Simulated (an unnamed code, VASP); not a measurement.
# Cross-check of SnS2 between VASP and the unnamed code, part 2 of 3

Aim: how closely do two programs agree when they are given the same cell, functional and k mesh? The structure shown comes from an earlier run, which isn't shown and may have moved the atoms alone.

VASP 6.6.1 and the unnamed code.

So far: Set-up; the unnamed code: elastic constants, LDA, pair 1.

**3. VASP: elastic constants, LDA, pair 1**

Level of this step: LDA; plane waves and PAW (Sn_d, S) (VASP).

The same cell, functional (in two slightly different forms), mesh and smearing now go to VASP, with its own data sets.

Lines of VASP's logs that name or quote its potential files are left out.

Contents of INCAR:

```
SYSTEM = SnS2
PREC = Accurate
ENCUT = 500
EDIFF = 1E-08
NELM = 120
ISMEAR = 0
SIGMA = 0.02
LREAL = .FALSE.
ALGO = Normal
GGA = CA
NBANDS = 19
LORBIT = 11
LWAVE = .FALSE.
LCHARG = .FALSE.
ISIF = 3
IBRION = 6
NFREE = 2
POTIM = 0.015
NSW = 1
LASPH = .TRUE.
GGA_COMPAT = .FALSE.
EFERMI = MIDGAP
KPAR = 2
```

Contents of POSCAR:

```
SnS2
1.0
    3.6353346866      0.0000000000      0.0000000000
   -1.8176673433      3.1482921898      0.0000000000
    0.0000000000      0.0000000000      5.6757610736
Sn S
1 2
Direct
    0.0000000000      0.0000000000      0.0000000000
    0.3333333333      0.6666666667      0.2580904048
    0.6666666667      0.3333333333      0.7419095952
```

Contents of KPOINTS:

```
Automatic mesh
0
Gamma
6 6 2
0 0 0
```

Potentials, in the order of the species: Sn_d and S (LDA family, release 64).

On the command line:

```sh
> mpirun -np 2 vasp_std
```

Numbers of over 12 decimals in the logs are rounded to 6 here.

What it wrote:

```text
[banner, memory and clock lines left out]
running    2 mpi-ranks, on    1 nodes
 distrk:  each k-point on    1 cores,    2 groups
 distr:  one band on    1 cores,    1 groups

 POSCAR found type information on POSCAR SnS
 POSCAR found :  2 types and       3 ions
 LDA part: xc-table for (Slater(with rela. corr.)+CA(PZ))
 , standard interpolation
 POSCAR, INCAR and KPOINTS ok, starting setup
 FFT: planning ... GRIDC
 FFT: planning ... GRID_SOFT
 FFT: planning ... GRID
 WAVECAR not read
 entering main loop
       N       E                     dE             d eps       ncg     rms          rms(c)
DAV:   1     0.201676132364E+03    0.20168E+03   -0.12371E+04   538   0.160E+03
DAV:   2     0.790864003802E+01   -0.19377E+03   -0.18689E+03   559   0.389E+02
DAV:   3    -0.147388951208E+02   -0.22648E+02   -0.22333E+02   635   0.119E+02
DAV:   4    -0.155717667495E+02   -0.83287E+00   -0.83039E+00   668   0.233E+01
DAV:   5    -0.155937261015E+02   -0.21959E-01   -0.21955E-01   774   0.384E+00    0.889E+00
DAV:   6    -0.151236552779E+02    0.47007E+00   -0.91912E-01   802   0.108E+01    0.623E+00
DAV:   7    -0.150789041499E+02    0.44751E-01   -0.25975E-01   687   0.326E+00    0.179E+00
DAV:   8    -0.150741660788E+02    0.47381E-02   -0.25520E-02   698   0.156E+00    0.617E-01
DAV:   9    -0.150737516674E+02    0.41441E-03   -0.19939E-03   631   0.341E-01    0.154E-01
DAV:  10    -0.150737464641E+02    0.52034E-05   -0.32471E-04   657   0.123E-01    0.693E-02
DAV:  11    -0.150737473630E+02   -0.89895E-06   -0.24305E-05   620   0.321E-02    0.133E-02
DAV:  12    -0.150737469890E+02    0.37404E-06   -0.19502E-06   670   0.960E-03    0.958E-03
DAV:  13    -0.150737471208E+02   -0.13178E-06   -0.56492E-07   695   0.700E-03    0.202E-03
DAV:  14    -0.150737471128E+02    0.79799E-08   -0.70993E-08   613   0.169E-03
   1 F= -.15073747E+02 E0= -.15073747E+02  d E =0.000000E+00
[... from here on, the cycles between the ionic steps are left out ...]
   2 F= -.15066715E+02 E0= -.15066715E+02  d E =0.000000E+00
   3 F= -.15066673E+02 E0= -.15066673E+02  d E =0.000000E+00
  13 F= -.15071615E+02 E0= -.15071615E+02  d E =0.000000E+00
  14 F= -.15073010E+02 E0= -.15073010E+02  d E =0.000000E+00
  15 F= -.15073010E+02 E0= -.15073010E+02  d E =0.000000E+00
  16 F= -.15071790E+02 E0= -.15071790E+02  d E =0.000000E+00
  17 F= -.15071790E+02 E0= -.15071790E+02  d E =0.000000E+00
  18 F= -.15073255E+02 E0= -.15073255E+02  d E =0.000000E+00
  19 F= -.15073255E+02 E0= -.15073255E+02  d E =0.000000E+00
  20 F= -.15072577E+02 E0= -.15072577E+02  d E =0.000000E+00
 Finite differences progress:
  Degree of freedom:  10/ 10
  Displacement:        1/  2
  Total:              19/ 20
 bond charge predicted
       N       E                     dE             d eps       ncg     rms          rms(c)
DAV:   1    -0.150695176230E+02    0.30596E-02   -0.91881E-01   532   0.403E+00    0.591E-01
DAV:   2    -0.150727553053E+02   -0.32377E-02   -0.42835E-02   625   0.124E+00    0.118E-01
DAV:   3    -0.150727302396E+02    0.25066E-04   -0.16177E-03   662   0.262E-01    0.830E-02
DAV:   4    -0.150726775646E+02    0.52675E-04   -0.13050E-04   636   0.656E-02    0.495E-02
DAV:   5    -0.150726624993E+02    0.15065E-04   -0.36260E-05   645   0.351E-02    0.155E-02
DAV:   6    -0.150726615214E+02    0.97788E-06   -0.10726E-05   728   0.184E-02    0.156E-02
DAV:   7    -0.150726611004E+02    0.42107E-06   -0.42237E-06   574   0.114E-02    0.367E-03
DAV:   8    -0.150726610675E+02    0.32862E-07   -0.49655E-07   594   0.448E-03    0.191E-03
DAV:   9    -0.150726610613E+02    0.61677E-08   -0.40694E-08   681   0.146E-03
  21 F= -.15072661E+02 E0= -.15072661E+02  d E =0.000000E+00
 Finite differences progress:
  Degree of freedom:  10/ 10
  Displacement:        2/  2
  Total:              20/ 20
```

Hardware: 2 MPI ranks of Intel Xeon Platinum 8488C (Sapphire Rapids), shared host.

From OUTCAR (step 3):

```text
ion  position               nearest neighbor table
   1  0.000  0.000  0.000-   2 2.56   3 2.56   2 2.56   3 2.56   3 2.56   2 2.56
   2  0.333  0.667  0.258-   1 2.56   1 2.56   1 2.56
   3  0.667  0.333  0.742-   1 2.56   1 2.56   1 2.56

  LATTYP: Found a hexagonal cell.
 ALAT       =     3.6353346866
 C/A-ratio  =     1.5612760758

 Subroutine GETGRP returns: Found 12 space group operations
 (whereof 12 operations were pure point group operations)

The static configuration has the point symmetry D_3d.

 Found     14 irreducible k-points:

   k-points           NKPTS =     14   k-points in BZ     NKDIM =     14   number of bands    NBANDS=     19

   dimension x,y,z NGX =    28 NGY =   28 NGZ =   42
   dimension x,y,z NGXF=    56 NGYF=   56 NGZF=   84

   ENCUT  =  500.0 eV  36.75 Ry    6.06 a.u.   6.63  6.63 10.35*2*pi/ulx,y,z

   NELECT =      26.0000    total number of electrons

 k-points in reciprocal lattice and weights: Automatic mesh
   0.00000000  0.00000000  0.00000000       0.014
   0.16666667  0.00000000  0.00000000       0.083
   0.33333333 -0.00000000  0.00000000       0.083
   0.50000000 -0.00000000  0.00000000       0.042
   0.16666667  0.16666667  0.00000000       0.083
   0.33333333  0.16666667  0.00000000       0.167
   0.33333333  0.33333333  0.00000000       0.028
   0.00000000  0.00000000  0.50000000       0.014
   0.16666667  0.00000000  0.50000000       0.083
[...]
0.33333333  0.16666667  0.50000000       0.167
   0.33333333  0.33333333  0.50000000       0.028

 average (electrostatic) potential at core
       1-101.1061       2 -85.9026       3 -85.8607

 E-fermi :   5.9050

 k-point     1 :       0.0000    0.0000    0.0000
  band No.  band energies     occupation
    ...
      9       4.3724      2.00000
     10       4.3724      2.00000
     11       4.6380      2.00000
     12       4.6380      2.00000
     13       5.2724      2.00000
     14       6.8628      0.00000
     15       8.4833      0.00000
     16      10.3955      0.00000
     17      10.3955      0.00000
     18      14.1716      0.00000
    ...

 k-point     2 :       0.1667    0.0000    0.0000
  band No.  band energies     occupation
    ...
      9       2.3774      2.00000
     10       3.5433      2.00000
     11       3.5826      2.00000
     12       4.9438      2.00000
     13       5.1903      2.00000
     14       7.9183      0.00000
     15       9.3604      0.00000
     16      10.4216      0.00000
     17      10.8596      0.00000
     18      12.8158      0.00000
    ...

 k-point     3 :       0.3333   -0.0000    0.0000
  band No.  band energies     occupation
    ...
      9       0.9591      2.00000
     10       2.1686      2.00000
     11       2.6870      2.00000
     12       4.5685      2.00000
     13       4.8917      2.00000
     14       7.1430      0.00000
     15       9.6035      0.00000
     16      11.0918      0.00000
     17      11.1801      0.00000
     18      12.3212      0.00000
    ...

  Total        0.0832816      0.0832816      0.1947471     -0.0000000      0.0000000     -0.0000000
  in kB        2.0540730      2.0540730      4.8032805     -0.0000000      0.0000000     -0.0000000
  external PRESSURE =       2.9704755 kB  Pullay stress =       0.0000000 kB

  energy-cutoff  :      500.00
  volume of cell :       64.96
      direct lattice vectors                 reciprocal lattice vectors
     3.635334687  0.000000000  0.000000000     0.275077836  0.158816263  0.000000000
    -1.817667343  3.148292190  0.000000000     0.000000000  0.317632526  0.000000000
     0.000000000  0.000000000  5.675761074     0.000000000  0.000000000  0.176187825

 POSITION                                       TOTAL-FORCE (eV/Angst)
 -----------------------------------------------------------------------------------
      0.00000      0.00000      0.00000        -0.000000     -0.000000     -0.131069
     -0.00000      2.09886      1.44986        -0.000000      0.000000      0.148400
      1.81767      1.04943      4.21090         0.000000     -0.000000     -0.017330
 -----------------------------------------------------------------------------------
    total drift:                               -0.000000     -0.000000      0.000147

  FREE ENERGIE OF THE ION-ELECTRON SYSTEM (eV)
  ---------------------------------------------------
  free  energy   TOTEN  =       -15.0726610613 eV

  energy  without entropy=      -15.0726610613  energy(sigma->0) =      -15.07266106

  SYMMETRIZED ELASTIC MODULI (kBar)
 Direction    XX          YY          ZZ          XY          YZ          ZX
 --------------------------------------------------------------------------------
 XX        1547.1454    556.0433    606.3868      0.0000    -57.3272     -0.0000
 YY         556.0433   1547.1454    606.3868      0.0000     57.3272      0.0000
 ZZ         606.3868    606.3868   1321.3299      0.0000      0.0000      0.0000
 XY           0.0000      0.0000      0.0000    495.5510      0.0000    -57.3272
 YZ         -57.3272     57.3272      0.0000      0.0000    469.4957      0.0000
 ZX          -0.0000      0.0000      0.0000    -57.3272      0.0000    469.4956
 --------------------------------------------------------------------------------

 Eigenvectors and eigenvalues of the dynamical matrix
 ----------------------------------------------------

   1 f  =   10.090252 THz    63.398925 2PiTHz  336.574588 cm-1    41.729912 meV
             X         Y         Z           dx          dy          dz
      0.000000  0.000000  0.000000    -0.000000    0.000000   -0.592598
     -0.000000  2.098861  1.464859    -0.000000    0.000000    0.569574
      1.817667  1.049431  4.210902     0.000000   -0.000000    0.569574

   2 f  =    9.314535 THz    58.524951 2PiTHz  310.699455 cm-1    38.521805 meV
             X         Y         Z           dx          dy          dz
      0.000000  0.000000  0.000000    -0.000000    0.000000   -0.000000
     -0.000000  2.098861  1.464859    -0.000000    0.000000    0.707107
      1.817667  1.049431  4.210902     0.000000   -0.000000   -0.707107

   3 f  =    6.477883 THz    40.701736 2PiTHz  216.078902 cm-1    26.790357 meV
             X         Y         Z           dx          dy          dz
      0.000000  0.000000  0.000000    -0.000000    0.000000   -0.000000
     -0.000000  2.098861  1.464859     0.707107    0.000003    0.000000
      1.817667  1.049431  4.210902    -0.707107   -0.000003   -0.000000

   4 f  =    6.477883 THz    40.701736 2PiTHz  216.078902 cm-1    26.790357 meV
             X         Y         Z           dx          dy          dz
      0.000000  0.000000  0.000000     0.000000    0.000000   -0.000000
     -0.000000  2.098861  1.464859    -0.000003    0.707107   -0.000000
      1.817667  1.049431  4.210902     0.000003   -0.707107   -0.000000

   5 f  =    6.179109 THz    38.824489 2PiTHz  206.112901 cm-1    25.554731 meV
             X         Y         Z           dx          dy          dz
      0.000000  0.000000  0.000000     0.593310    0.000000   -0.000000
     -0.000000  2.098861  1.464859    -0.569203   -0.000000    0.000000
      1.817667  1.049431  4.210902    -0.569203   -0.000000   -0.000000

   6 f  =    6.179109 THz    38.824489 2PiTHz  206.112901 cm-1    25.554731 meV
             X         Y         Z           dx          dy          dz
      0.000000  0.000000  0.000000    -0.000000    0.593310   -0.000000
     -0.000000  2.098861  1.464859     0.000000   -0.569203   -0.000000
      1.817667  1.049431  4.210902     0.000000   -0.569203   -0.000000

   7 f/i=    0.004449 THz     0.027955 2PiTHz    0.148406 cm-1     0.018400 meV
             X         Y         Z           dx          dy          dz
      0.000000  0.000000  0.000000    -0.000000   -0.000000   -0.805499
     -0.000000  2.098861  1.464859    -0.000000   -0.000000   -0.419030
      1.817667  1.049431  4.210902    -0.000000   -0.000000   -0.419030

   8 f/i=    0.008191 THz     0.051463 2PiTHz    0.273209 cm-1     0.033874 meV
             X         Y         Z           dx          dy          dz
      0.000000  0.000000  0.000000    -0.258448    0.762357   -0.000000
     -0.000000  2.098861  1.464859    -0.134697    0.397322   -0.000000
      1.817667  1.049431  4.210902    -0.134697    0.397322   -0.000000

   9 f/i=    0.008191 THz     0.051463 2PiTHz    0.273209 cm-1     0.033874 meV
             X         Y         Z           dx          dy          dz
      0.000000  0.000000  0.000000    -0.762357   -0.258448    0.000000
     -0.000000  2.098861  1.464859    -0.397322   -0.134697    0.000000
      1.817667  1.049431  4.210902    -0.397322   -0.134697    0.000000

 ELASTIC MODULI CONTR FROM IONIC RELAXATION (kBar)
 Direction    XX          YY          ZZ          XY          YZ          ZX
 --------------------------------------------------------------------------------
 XX        -191.1689   -175.5665   -421.2287     -0.0000     51.6592      0.0000
 YY        -175.5665   -191.1689   -421.2287      0.0000    -51.6592     -0.0000
 ZZ        -421.2287   -421.2287   -967.6381      0.0000      0.0000     -0.0000
 XY          -0.0000      0.0000      0.0000     -7.8012      0.0000     51.6592
 YZ          51.6592    -51.6592      0.0000      0.0000   -342.0851     -0.0000
 ZX           0.0000     -0.0000     -0.0000     51.6592     -0.0000   -342.0855
 --------------------------------------------------------------------------------

 TOTAL ELASTIC MODULI (kBar)
 Direction    XX          YY          ZZ          XY          YZ          ZX
 --------------------------------------------------------------------------------
 XX        1355.9765    380.4768    185.1581     -0.0000     -5.6680      0.0000
 YY         380.4768   1355.9765    185.1581      0.0000      5.6680     -0.0000
 ZZ         185.1581    185.1581    353.6918      0.0000      0.0000     -0.0000
 XY          -0.0000      0.0000      0.0000    487.7499      0.0000     -5.6680
 YZ          -5.6680      5.6680      0.0000      0.0000    127.4105     -0.0000
 ZX           0.0000     -0.0000     -0.0000     -5.6680     -0.0000    127.4101
 --------------------------------------------------------------------------------

 total charge
# of ion       s       p       d       tot
------------------------------------------
    1        1.040   1.093  10.154  12.287
    2        1.366   2.327   0.000   3.692
    3        1.366   2.327   0.000   3.692
--------------------------------------------------
tot          3.772   5.746  10.154  19.672

[... 3 further parts left out ...]
```

The last energy, forces, stress and levels in OUTCAR belong to the last displaced cell, not to the cell of POSCAR.

Levels, forces or a CONTCAR printed for this step are those of its last displaced cell, not of the structure at rest.

**4. Comparison**

Known differences besides the potentials themselves: the two LDA forms differ slightly; the cutoff is 420 eV in the unnamed code and 500 eV in VASP; VASP's log shows a relativistic correction to its local exchange, the unnamed code's none; VASP takes each elastic constant from one size of strain, the unnamed code from those that its log lists. Total energies have different zeros and are not compared.

The two programs side by side:

```tsv
quantity	unnamed code	VASP	difference
C11 (GPa)	134.9	135.6	-0.53 %
C22 (GPa)	134.9	135.6	-0.53 %
C33 (GPa)	34.7	35.4	-1.94 %
C12 (GPa)	37.8	38.0	-0.71 %
C13 (GPa)	18.3	18.5	-1.13 %
C23 (GPa)	18.3	18.5	-1.13 %
C44 (GPa)	12.5	12.7	-1.99 %
C55 (GPa)	12.5	12.7	-1.99 %
C66 (GPa)	48.6	48.8	-0.45 %
```

(Part 2 of 3 ends here.)

[Lines on the potential files, build, host, timing and source positions are cut from VASP's logs without a mark.]

[Logs are printed without paths, hosts, clocks, repeated set-up lines and the standing remarks that a program may print on its own settings, such as how far it seeks lower states.]

[Hosts, paths, dates, database ids (printed as entryN), source tags and the programs' standing remarks are cut or masked in the printed files.]

[VASP runs that did not converge can be left out without a line of their own.]
